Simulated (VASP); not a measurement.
# LiMg3 (P1) in VASP: further runs

Runs on LiMg3. Level: PBEsol. Tasks: single point.

Program: VASP 6.6.1. These are calculated values, not measurements. Logs are shortened: lines on timing, memory, paths and dates and some standing lists are left out, and cuts for length are marked.

### 1 Starting point

The typed cell holds 4 atoms: a = 3.146 Å, b = 3.146 Å, c = 10.122 Å, α = 90.00°, β = 90.00°, γ = 120.00°.

The cell comes from a database or a generator and needn't be the stable form of this composition.

### 2 Single point, PBEsol

Contents of INCAR:

```
PREC     = Accurate       # precision mode
ENCUT    = 520            # plane-wave cutoff, eV
EDIFF    = 1E-6           # SCF threshold, eV
ISMEAR   = 1              # smearing method
SIGMA    = 0.1            # smearing width, eV
LREAL    = False          # projectors in reciprocal space
LASPH    = True           # aspherical terms in the spheres
NELM     = 60             # most SCF steps
ALGO     = Normal         # electronic algorithm
ISIF     = 2              # what is computed and relaxed
LWAVE    = False          # write WAVECAR
LCHARG   = False          # write CHGCAR
GGA      = PS             # functional
NBANDS   = 12             # bands
```

Contents of KPOINTS:

```
Automatic mesh
0
Gamma
  6 6 2
```

Contents of POSCAR:

```
LiMg3
1.0
    3.1461700000      0.0000000000      0.0000000000
   -1.5730900000      2.7246700000      0.0000000000
    0.0000000000      0.0000000000     10.1216000000
Li Mg
1 3
Direct
    0.5959100000      0.2683800000      0.4980000000
    0.6963500000      0.3240200000      0.0163100000
    0.0367300000      0.0347500000      0.7625200000
    0.9465300000      0.9790200000      0.2258800000
```

Potentials or basis: VASP PAW PBE potentials, release 64 (Li_sv, Mg).

Launch:

```bash
cat potpaw_PBE.64/Li_sv/POTCAR potpaw_PBE.64/Mg/POTCAR > POTCAR
mpirun -np 1 vasp_std > vasp.out
```

OUTCAR:

```text
PREC = Accurate
   ENCUT = 520
   EDIFF = 1E-6
   ISMEAR = 1
   LREAL = False
   LASPH = True
   NELM = 60
   ISIF = 2
   GGA = PS

 ion  position               nearest neighbor table
   1  0.596  0.268  0.498-   3 3.08
   2  0.696  0.324  0.016-   4 2.67   4 2.78   4 2.95   3 3.09   3 3.14   3 3.22
   3  0.037  0.035  0.763-   1 3.08   2 3.09   2 3.14   2 3.22
   4  0.947  0.979  0.226-   2 2.67   2 2.78   2 2.95

  LATTYP: Found a hexagonal cell.
 ALAT       =     3.1461700000
 C/A-ratio  =     3.2171179561

  Lattice vectors:

 A1 = (   3.1461700000,   0.0000000000,   0.0000000000)
 A2 = (  -1.5730900000,   2.7246700000,   0.0000000000)
 A3 = (   0.0000000000,   0.0000000000,  10.1216000000)

Analysis of symmetry for initial positions (statically):
=====================================================================
 Subroutine PRICEL returns:
 Original cell was already a primitive cell.

 Routine SETGRP: Setting up the symmetry group for a
 hexagonal supercell.

 Subroutine GETGRP returns: Found  1 space group operations
 (whereof  1 operations were pure point group operations)
 out of a pool of 24 trial point group operations.

The static configuration has the point symmetry C_1 .

Analysis of symmetry for dynamics (positions and initial velocities):
=====================================================================
 Subroutine PRICEL returns:
 Original cell was already a primitive cell.

 Routine SETGRP: Setting up the symmetry group for a
 hexagonal supercell.

 Subroutine GETGRP returns: Found  1 space group operations
 (whereof  1 operations were pure point group operations)
 out of a pool of 24 trial point group operations.

The dynamic configuration has the point symmetry C_1 .

 Subroutine INISYM returns: Found  1 space group operations
 (whereof  1 operations are pure point group operations),
 and found     1 'primitive' translations

----------------------------------------------------------------------------------------

                                     Primitive cell

  volume of cell :      86.7651

  direct lattice vectors                    reciprocal lattice vectors
     3.146170000  0.000000000  0.000000000     0.317846779  0.183509045  0.000000000
    -1.573090000  2.724670000  0.000000000     0.000000000  0.367016923  0.000000000
     0.000000000  0.000000000 10.121600000     0.000000000  0.000000000  0.098798609

  length of vectors
     3.146170000  3.146178437 10.121600000     0.367017907  0.367016923  0.098798609

  position of ions in fractional coordinates (direct lattice)
     0.595910000  0.268380000  0.498000000
     0.696350000  0.324020000  0.016310000
     0.036730000  0.034750000  0.762520000
     0.946530000  0.979020000  0.225880000

  ion indices of the primitive-cell ions
   primitive index   ion index
                 1           1
                 2           2
                 3           3
                 4           4

----------------------------------------------------------------------------------------

 KPOINTS: Automatic mesh

Automatic generation of k-mesh.
 Grid dimensions read from file:
 generate k-points for:    6    6    2

 Generating k-lattice:

  Cartesian coordinates                     Fractional coordinates (reciprocal lattice)
     0.052974463  0.030584841  0.000000000     0.166666667  0.000000000  0.000000000
     0.000000000  0.061169487  0.000000000     0.000000000  0.166666667  0.000000000
     0.000000000  0.000000000  0.049399304     0.000000000  0.000000000  0.500000000

  Length of vectors
     0.061169651  0.061169487  0.049399304

  Shift w.r.t. Gamma in fractional coordinates (k-lattice)
     0.000000000  0.000000000  0.000000000

 Subroutine IBZKPT returns following result:
 ===========================================

 Found     40 irreducible k-points:

 Following reciprocal coordinates:
            Coordinates               Weight
  0.000000  0.000000  0.000000      1.000000
  0.166667  0.000000  0.000000      2.000000
  0.000000  0.166667  0.000000      2.000000
 -0.166667  0.166667  0.000000      2.000000
  0.333333 -0.000000  0.000000      2.000000
  0.000000  0.333333  0.000000      2.000000
[... 16 lines left out ...]
  0.000000  0.166667  0.500000      2.000000
 -0.166667  0.166667  0.500000      2.000000
 [... further k-points ...]
   k-points           NKPTS =     40   k-points in BZ     NKDIM =     40   number of bands    NBANDS=     12
   number of dos      NEDOS =    301   number of ions     NIONS =      4
   total plane-waves  NPLWV =  46080
   dimension x,y,z NGX =    24 NGY =   24 NGZ =   80
   dimension x,y,z NGXF=    48 NGYF=   48 NGZF=  160
   ions per type =               1   3
   NGX,Y,Z   is equivalent  to a cutoff of  12.68, 12.68, 13.14 a.u.
   NGXF,Y,Z  is equivalent  to a cutoff of  25.36, 25.36, 26.28 a.u.
 SYSTEM =  unknown system
   PREC   = accura    normal or accurate (medium, high low for compatibility)
   ISTART =      0    job   : 0-new  1-cont  2-samecut
   ICHARG =      2    charge: 1-file 2-atom 10-const
   ISPIN  =      1    spin polarized calculation?
   LNONCOLLINEAR =      F non collinear calculations
   LSORBIT =      F    spin-orbit coupling
   LASPH  =      T    aspherical Exc in radial PAW
   ENCUT  =  520.0 eV  38.22 Ry    6.18 a.u.   5.85  5.85 18.82*2*pi/ulx,y,z
   NELM   =     60;   NELMIN=  2; NELMDL= -5     # of ELM steps
   EDIFF  = 0.1E-05   stopping-criterion for ELM
   LREAL  =      F    real-space projection
   EDIFFG = 0.1E-04   stopping-criterion for IOM
   NSW    =      0    number of steps for IOM
   IBRION =     -1    ionic relax: 0-MD 1-quasi-New 2-CG
   NFREE  =      0    steps in history (QN), initial steepest desc. (CG)
   ISIF   =      2    stress and relaxation
   ISYM   =      2    0-nonsym 1-usesym 2-fastsym
   POTIM  = 0.5000    time-step for ionic-motion
   TEBEG  =    0.0;   TEEND  =   0.0 temperature during run
   PSTRESS=    0.0 pullay stress
   NELECT =       9.0000    total number of electrons
   NUPDOWN=      -1.0000    fix difference up-down
   EMIN   =  10.00;   EMAX   =-10.00  energy-range for DOS
   EFERMI =   0.00;   METHOD = LEGACY
   ISMEAR =     1;   SIGMA  =   0.10  broadening in eV -4-tet -1-fermi 0-gaus
   EFERMI_NEDOS =   21; number of points for ismear=-14 and -15
   IALGO  =     38    algorithm
   IMIX   =      4    mixing-type and parameters
     AMIX     =   0.40;   BMIX     =  1.00
     AMIX_MAG =   1.60;   BMIX_MAG =  1.00
  volume/ion in A,a.u.               =      21.69       146.38
  Fermi-wavevector in a.u.,A,eV,Ry     =   0.769202  1.453582  8.050189  0.591672
  Thomas-Fermi vector in A             =   1.870140
   LORBIT       =      0    0 simple, 1 ext, 2 COOP (PROOUT), +10 PAW based schemes
   GGA     = PS    functional components
   LHFCALC =     F    Hartree Fock is set to
   AEXX    =    0.0000 exact exchange contribution
   IVDW    =     0    specifies the selected vdW correction
   LEPSILON=     F    determine dielectric tensor
   LRPA    =     F    only Hartree local field effects (RPA)
 non-spin polarized calculation
 Methfessel and Paxton  Order N= 1 SIGMA  =   0.10
  energy-cutoff  :      520.00
  volume of cell :       86.77
 maximum number of plane-waves:      2362
   NGX = 11   NGY = 11   NGZ = 37

 number of electron       8.9999998 magnetization

 Free energy of the ion-electron system (eV)
  ---------------------------------------------------
  ext. energy  EPLUGINS =         0.00000000
  ---------------------------------------------------
  free energy    TOTEN  =        -6.83259039 eV

  energy without entropy =       -6.83087218  energy(sigma->0) =       -6.83201766

 E-fermi :   2.2304     XC(G=0):  -8.2362

 val. band max:        2.2054448428   @ k =   0.5000  -0.0000   0.0000
 cond. band min:       2.2503653289   @ k =   0.3333   0.1667   0.0000
 fundamental gap:      0.0449204861
 Fermi energy:         2.2303996046

 k-point     1 :       0.0000    0.0000    0.0000
  band No.  band energies     occupation
      1     -43.8898      2.00000
      2      -4.7270      2.00000
      3      -3.2420      2.00000
      4      -1.7187      2.00000
      5       1.0831      2.00000
      6       2.3699     -0.06392
      7       7.8834      0.00000
      8       8.6652      0.00000
      9      13.3204      0.00000
     10      13.4102      0.00000
     11      13.4401      0.00000
     12      13.4921      0.00000

 k-point     2 :       0.1667    0.0000    0.0000
  band No.  band energies     occupation
      1     -43.8874      2.00000
      2      -4.1679      2.00000
      3      -2.6867      2.00000
      4      -1.2151      2.00000
      5       1.6044      2.00000
      6       2.7970     -0.00000
      7       8.2486      0.00000
      8       8.5239      0.00000
      9       9.0605      0.00000
     10      10.0413      0.00000
     11      10.9599      0.00000
     12      11.1654      0.00000

 k-point     3 :       0.0000    0.1667    0.0000
  band No.  band energies     occupation
      1     -43.8874      2.00000
      2      -4.1680      2.00000
      3      -2.6867      2.00000
      4      -1.2138      2.00000
      5       1.6035      2.00000
      6       2.8018     -0.00000
      7       8.1595      0.00000
      8       8.5565      0.00000
      9       9.0760      0.00000
     10      10.1013      0.00000
     11      10.9369      0.00000
     12      11.2226      0.00000
[... 286 lines left out ...]
 k-point    23 :       0.0000    0.1667    0.5000
  band No.  band energies     occupation
      1     -43.8874      2.00000
      2      -4.1408      2.00000
      3      -2.8604      2.00000
      4      -0.5018      2.00000
      5       0.2633      2.00000
      6       4.9250      0.00000
      7       5.3965      0.00000
      8       8.6593      0.00000
      9       9.6754      0.00000
     10      11.2194      0.00000
     11      11.3791      0.00000
     12      11.8152      0.00000

 k-point    24 :      -0.1667    0.1667    0.5000
  band No.  band energies     occupation
      1     -43.8874      2.00000
      2      -4.1408      2.00000
      3      -2.8608      2.00000
      4      -0.5023      2.00000
      5       0.2610      2.00000
      6       4.9213      0.00000
      7       5.3886      0.00000
      8       8.7147      0.00000
      9       9.7501      0.00000
     10      11.2318      0.00000
     11      11.3698      0.00000
     12      11.7983      0.00000

 [... further k-points ...]
[... 5 lines left out ...]
  --------------------------------------------------------------------------------------
  -------------------------------------------------------------------------------------
  Total        1.3361439      0.8600731      1.1712564     -0.2543801     -0.0170947      0.3571653
  in kB       24.6728066     15.8818345     21.6280461     -4.6973010     -0.3156660      6.5952994
  external PRESSURE =      20.7275624 kB  Pullay stress =       0.0000000 kB

 VOLUME and BASIS-vectors are now :
 -----------------------------------------------------------------------------
  energy-cutoff  :      520.00
  volume of cell :       86.77
      direct lattice vectors                 reciprocal lattice vectors
     3.146170000  0.000000000  0.000000000     0.317846779  0.183509045  0.000000000
    -1.573090000  2.724670000  0.000000000     0.000000000  0.367016923  0.000000000
     0.000000000  0.000000000 10.121600000     0.000000000  0.000000000  0.098798609

 POSITION                                       TOTAL-FORCE (eV/Angst)
 -----------------------------------------------------------------------------------
      1.45265      0.73125      5.04056         0.045139      0.048344     -0.033999
      1.68112      0.88285      0.16508        -0.277088      0.072633     -1.179841
      0.06089      0.09468      7.71792        -0.027468     -0.079506     -0.207200
      1.43786      2.66751      2.28627         0.259417     -0.041471      1.421039
 -----------------------------------------------------------------------------------
    total drift:                                0.000130      0.000051      0.000401

  FREE ENERGIE OF THE ION-ELECTRON SYSTEM (eV)
  ---------------------------------------------------
  free  energy   TOTEN  =        -6.8325903943 eV

  energy  without entropy=       -6.8308721793  energy(sigma->0) =       -6.83201766
```

It took 72 s on 1 thread of AMD EPYC 7R13, shared host; peak memory 0.19 GiB.

Results:

- Free energy: -6.8326 eV
- Largest force: 1.445 eV/Å
- Band gap on the k mesh: none (metal or under the smearing width)

Forces in eV/Å, atoms in the order of the input:
```
Li   0.045  0.048 -0.034
Mg  -0.277  0.073 -1.180
Mg  -0.027 -0.080 -0.207
Mg   0.259 -0.041  1.421
```

Caveat: the k mesh is coarse (spacing up to 0.38 Å⁻¹), so the values aren't converged; the cutoff is under 1.25 times the usual one of these potentials, so pressure, stress and relaxed cells hold a basis-set (Pulay) error; the PAW data sets were made with another functional, which shifts forces and pressure a little.

### 3 Single point, PBEsol

Contents of INCAR:

```
SYSTEM = LiMg3
  PREC = Accurate
  ENCUT = 520
  EDIFF = 1E-6
  ISMEAR = 1
  SIGMA = 0.1
  LREAL = .FALSE.
  LASPH = .TRUE.
  NELM = 60
  ALGO = Normal
  ISIF = 2
  LWAVE = .FALSE.
  LCHARG = .TRUE.
  GGA = PS
  LELF = .TRUE.
  LVHAR = .TRUE.
  NBANDS = 12
```

Contents of KPOINTS:

```
Automatic mesh
0
G
  6 6 2
  0 0 0
```

Changes to POSCAR since step 2:

```diff
@@ -10,3 +10,3 @@
     0.6963500000      0.3240200000      0.0163100000
-    0.0367300000      0.0347500000      0.7625200000
+    0.0383192339      0.0347500000      0.7625200000
     0.9465300000      0.9790200000      0.2258800000
```

Potentials or basis: VASP PAW PBE potentials, release 64 (Li_sv, Mg).

Launch:

```bash
cat potpaw_PBE.64/Li_sv/POTCAR potpaw_PBE.64/Mg/POTCAR > POTCAR
mpirun -np 1 vasp_std > vasp.out
```

Run time: 96 s. Hardware: 1 thread of AMD EPYC 7R13, shared host; peak memory 0.18 GiB.

The run converged. Its results:

```
Free energy            : -6.8324 eV
Largest force          : 1.445 eV/Å
Band gap on the k mesh : none (metal or under the smearing width)
```

Forces on the atoms (eV/Å):
```
Li   0.046  0.049 -0.035
Mg  -0.275  0.072 -1.180
Mg  -0.031 -0.080 -0.206
Mg   0.260 -0.041  1.421
```

Levels at points of the mesh, in eV from the Fermi level:
```
           k point  band 2  band 3  band 4  band 5  band 6  band 7
(0.00, 0.00, 0.00)   -6.96   -5.47   -3.95   -1.15    0.14    5.65
(0.50, 0.00, 0.00)   -2.14   -1.99   -0.94   -0.25   -0.03    1.22
(0.00, 0.50, 0.00)   -2.13   -2.00   -0.92   -0.26    0.04    1.22
(0.50, 0.50, 0.00)   -2.13   -2.02   -0.97   -0.24    0.02    1.26
(0.00, 0.00, 0.50)   -6.93   -5.64   -3.28   -2.43    2.21    2.79
(0.50, 0.00, 0.50)   -2.09   -1.96   -1.00   -0.83    1.30    1.48
(0.00, 0.50, 0.50)   -2.08   -1.99   -1.11   -0.65    1.32    1.55
(0.50, 0.50, 0.50)   -2.08   -2.00   -1.09   -0.72    1.33    1.56
```

Caveat: the k mesh is coarse (spacing up to 0.38 Å⁻¹), so the values aren't converged; the cutoff is under 1.25 times the usual one of these potentials, so pressure, stress and relaxed cells hold a basis-set (Pulay) error; the PAW data sets were made with another functional, which shifts forces and pressure a little.

(Continued in part 2 of 3.)
